PBE with spin-orbit coupling puts the three d levels of platinum at Γ in the right order but too deep: the upper Γ8 by 0.13 eV, the lower Γ8 by 0.26 eV and the Γ7 between them by 0.56 eV. The first miss is comparable with the experimental resolution of 0.1 to 0.2 eV. The last is far outside it, and nothing weighed below accounts for it.

**Measurement**

The source is "Angle-Resolved Photoemission Determination of A-Line Valence Bands in Pt and Au Using Synchrotron Radiation" (1979, LBL-9430, submitted to Physical Review B); the "A" stands for Λ, the line from Γ to L. Electrons leaving a clean Pt(111) crystal along its normal come from states on this line, and changing the photon energy moves the point being probed. Binding energies are counted from the Fermi level.

| quantity, as the paper describes it | measured | unit | conditions | method | source |
| --- | --- | --- | --- | --- | --- |
| band energy: upper Gamma8 d-band, binding energy below Fermi level | 1.40 | eV | – | angle-resolved photoemission | this paper |
| band energy: lower Gamma8 d-band, binding energy below Fermi level | 4.07 | eV | – | angle-resolved photoemission | this paper |
| band energy: Gamma7 d-band, binding energy below Fermi level | 2.80 | eV | – | angle-resolved photoemission | this paper |

The energy resolution was about 0.1 eV at low and 0.2 eV at high photon energy, and spectra in s- and p-polarized light agreed to about 0.1 eV. The paper gives no error for the individual levels and no temperature for the platinum measurement. A feature at 0.3 eV partly masked the Fermi edge, which was then located through a work function that scattered by 0.03 eV.

**Plan**

Without spin-orbit coupling the d states at Γ form one threefold and one twofold level, so scalar-relativistic bands cannot answer for three measured levels. The coupling splits the threefold level into Γ7 and Γ8 and mixes this Γ8 with the other one. PBE+SOC is therefore the simplest suitable rung. The cell comes from PBEsol, which usually serves heavy metals well. A GW calculation would add the self-energy that separates a band energy from a true removal energy, normally at much greater cost.

**Run**

In this VASP 6.6.1 input, `LSORBIT` switches the coupling on, the regular mesh fixes the Fermi level, and `KPOINTS_OPT` lists the points where the bands are read.

The input:

```
=== INCAR ===
PREC     = Accurate       # precision mode
ENCUT    = 520            # plane-wave cutoff, eV
EDIFF    = 1E-6           # SCF threshold, eV
ISMEAR   = 1              # smearing method
SIGMA    = 0.1            # smearing width, eV
LREAL    = F              # projectors in reciprocal space
LASPH    = T              # aspherical terms in the spheres
NELM     = 80             # most SCF steps
ALGO     = Normal         # electronic algorithm
ISIF     = 2              # what is computed and relaxed
LWAVE    = F              # write WAVECAR
LCHARG   = F              # write CHGCAR
LNONCOLLINEAR= T              # non-collinear magnetism
MAGMOM   = 0 0 0          # initial moments
LORBIT   = 11             # projections on sites
LSORBIT  = T              # spin-orbit coupling
GGA_COMPAT= F
LMAXMIX  = 4              # l up to which the mixer works
GGA      = PE             # functional
NBANDS   = 21             # bands
KPAR     = 4
=== KPOINTS ===
regular mesh
0
Gamma
  16 16 16
=== KPOINTS_OPT ===
explicit points
252
Reciprocal
 0.0000000000  0.0000000000  0.0000000000 1
 0.0357142857  0.0000000000  0.0357142857 1
 0.0714285714  0.0000000000  0.0714285714 1
 0.1071428571  0.0000000000  0.1071428571 1
 0.1428571429  0.0000000000  0.1428571429 1
 0.1785714286  0.0000000000  0.1785714286 1
[...]
=== POSCAR ===
Pt
1.0
    0.0000000000      1.9579378803      1.9579378803
    1.9579378803      0.0000000000      1.9579378803
    1.9579378803      1.9579378803      0.0000000000
  Pt
     1
Direct
     0.0000000000000000    0.0000000000000000    0.0000000000000000
=== PAW datasets ===
Pt (PBE set)
```

Launched with:

```
mpirun -np 4 vasp_ncl > vasp.out
```

What it prints ([...] marks what is left out):

```
--- OSZICAR ---
N       E                     dE             d eps       ncg     rms          rms(c)
[...]
DAV:  11    -0.646465996505E+01   -0.38632E-05   -0.97293E-07  6946   0.892E-03    0.954E-03
DAV:  12    -0.646466034551E+01   -0.38045E-06   -0.71181E-08  3665   0.252E-03
   1 F= -.64646603E+01 E0= -.64643782E+01  d E =-.846454E-03  mag=    -0.0000     0.0000     0.0000
--- OUTCAR ---
The static configuration has the point symmetry O_h .
 Subroutine INISYM returns: Found 48 space group operations
 Found    145 irreducible k-points:
[...]
 Fermi energy:        11.4161672050
[...]
 magnetization (x)
# of ion       s       p       d       tot
    1       -0.000  -0.000   0.000  -0.000
[...]
[levels in eV at the symmetry points, from vasprun.xml: bands up to no. 10 | those above; the bands overlap]
  Γ     7.0829   7.0829   8.0577   8.0577   9.8846   9.8846  |   9.8846   9.8846  25.9859  25.9859
  K     8.3628   8.3628  10.0024  10.0024  11.3066  11.3066  |  17.0325  17.0325  18.0956  18.0956
  L     7.9109   7.9109  10.7607  10.7607  11.1015  11.1015  |  11.7470  11.7470  17.2963  17.2963
  U     8.3628   8.3628  10.0024  10.0024  11.3066  11.3066  |  17.0325  17.0325  18.0956  18.0956
  W     6.8045   6.8045   9.4288   9.4288  11.8919  11.8919  |  18.4927  18.4927  18.9415  18.9415
  X    11.1639  11.1639  11.4917  11.4917  12.4479  12.4479  |  12.9382  12.9382  20.3189  20.3189
```

The run used 93 s of wall time (5.8 min of CPU time) on 4 MPI ranks of Intel Xeon Platinum 8488C (Sapphire Rapids), shared host; peak memory 0.26 GiB.

The last electronic step changes the energy by less than `EDIFF`. Subtracting the Γ energies 7.083, 8.058 and 9.885 eV from the Fermi energy, 11.416 eV, gives the depths of the lower Γ8, the Γ7 and the upper Γ8. The excerpt shows only one of the two pairs that make up the lower Γ8.

**Comparison**

These depths stand beside the measured ones here.

| quantity | unit | measured | PBE+SOC at the PBEsol cell: value, miss |
| --- | --- | --- | --- |
| Upper Γ8 d level at Γ | eV | 1.40 | 1.53, +0.13 |
| Lower Γ8 d level at Γ | eV | 4.07 | 4.33, +0.26 |
| Γ7 d level at Γ | eV | 2.80 | 3.36, +0.56 |
| CPU time of the runs behind the values | min |  | 5.8 (Xeon 8488C) |

For its own discrepancies with cited RAPW theory, the paper names as the most likely cause that theory's difficulty with spin-orbit coupling and with the Fermi level, and also suggests an inaccurate crystal potential. In the present case a wrong Fermi level, whether from experiment, mesh or smearing, would shift all three rows equally. The misses differ by up to 0.43 eV, so it cannot be the whole cause.

Self-energy effects could draw the bands towards the Fermi level. The computed depths are too large by about 9 % for the upper Γ8, 6 % for the lower and 20 % for the Γ7. A uniform narrowing could thus suit the Γ8 levels, but not the Γ7.

The cell matters little. PBEsol gives 3.916 Å, against a room-temperature handbook value of 3.92 Å (recalled). The slightly short cell widens the d bands, but only by a few hundredths of an eV, as a rough estimate.

The splittings say more. The Γ7 lies 1.40 eV below the upper Γ8 in the measurement and 1.83 eV below it in the calculation, while the two Γ8 levels are 2.67 and 2.80 eV apart. Stronger spin-orbit coupling would lift the Γ7 away from the lower Γ8, but would also spread the Γ8 levels, already too far apart. A weaker cubic splitting would have to accompany it. Without the coupling, in the same cell, PBE puts the threefold level 3.79 eV and the twofold level 1.62 eV below the Fermi level, 2.17 eV apart; LDA (3.83 and 1.62 eV) and r2SCAN (3.92 and 1.74 eV) leave that gap no narrower, so neither promises a cure. The paper's parameters differ from the RAPW ones in the same sense: $\xi_{5d}$ is 0.66 ± 0.05 eV against 0.59 eV, and $10Dq$ is 1.78 ± 0.05 eV against 1.93 eV. They rest on the same Γ7 reading, however, and so do not confirm it. The computed atomic value of the coupling, 0.63 eV, lies close to the measured parameter, but the authors call that agreement partly fortuitous, since the coupling differs in the solid. The paper does report a Γ7 discrepancy of about 0.15 eV with RAPW theory in gold as well as in platinum, which speaks against a slip in the platinum reading alone. That discrepancy is only about a third of the 0.43 eV found here, and RAPW theory reproduces the measured distance between the two Γ8 levels.

That reading is the least direct of the three. Near Γ the band could be assigned only in s-polarized light, and it was followed up to 24 eV photon energy, or $|k|^2 \approx 187$, not to Γ itself. The paper's table puts this band at 2.80 eV at Γ, 2.78 eV at (1,1,1) and 3.00 eV at (2,2,2), in a notation with L at (4,4,4). The spectra reach Γ in the next zone, at (8,8,8) in that notation, where $|k|^2$ is 192, so the last point lies only about 3 % of the way from Γ to L. There the measured band is nearly flat, so stopping short of Γ should not explain the miss. The k value itself rests on a final state fitted to gold and scaled to platinum, a choice that, as the authors point out, cannot change the peak energies themselves.

The lower Γ8 peak has a different complication, a feature of constant kinetic energy that shows as a shoulder at 23 eV photon energy and merges with the peak as the photon energy falls. The shoulder should lie on the deep side, so any pull on the peak would hide part of the miss.

A GW calculation with spin-orbit coupling would show whether the self-energy moves the Γ7 more than its neighbours.

2 further measured values of the paper are not compared: no like quantity was computed, the conditions lie outside the computed range, the units could not be converted, or the value follows from others.
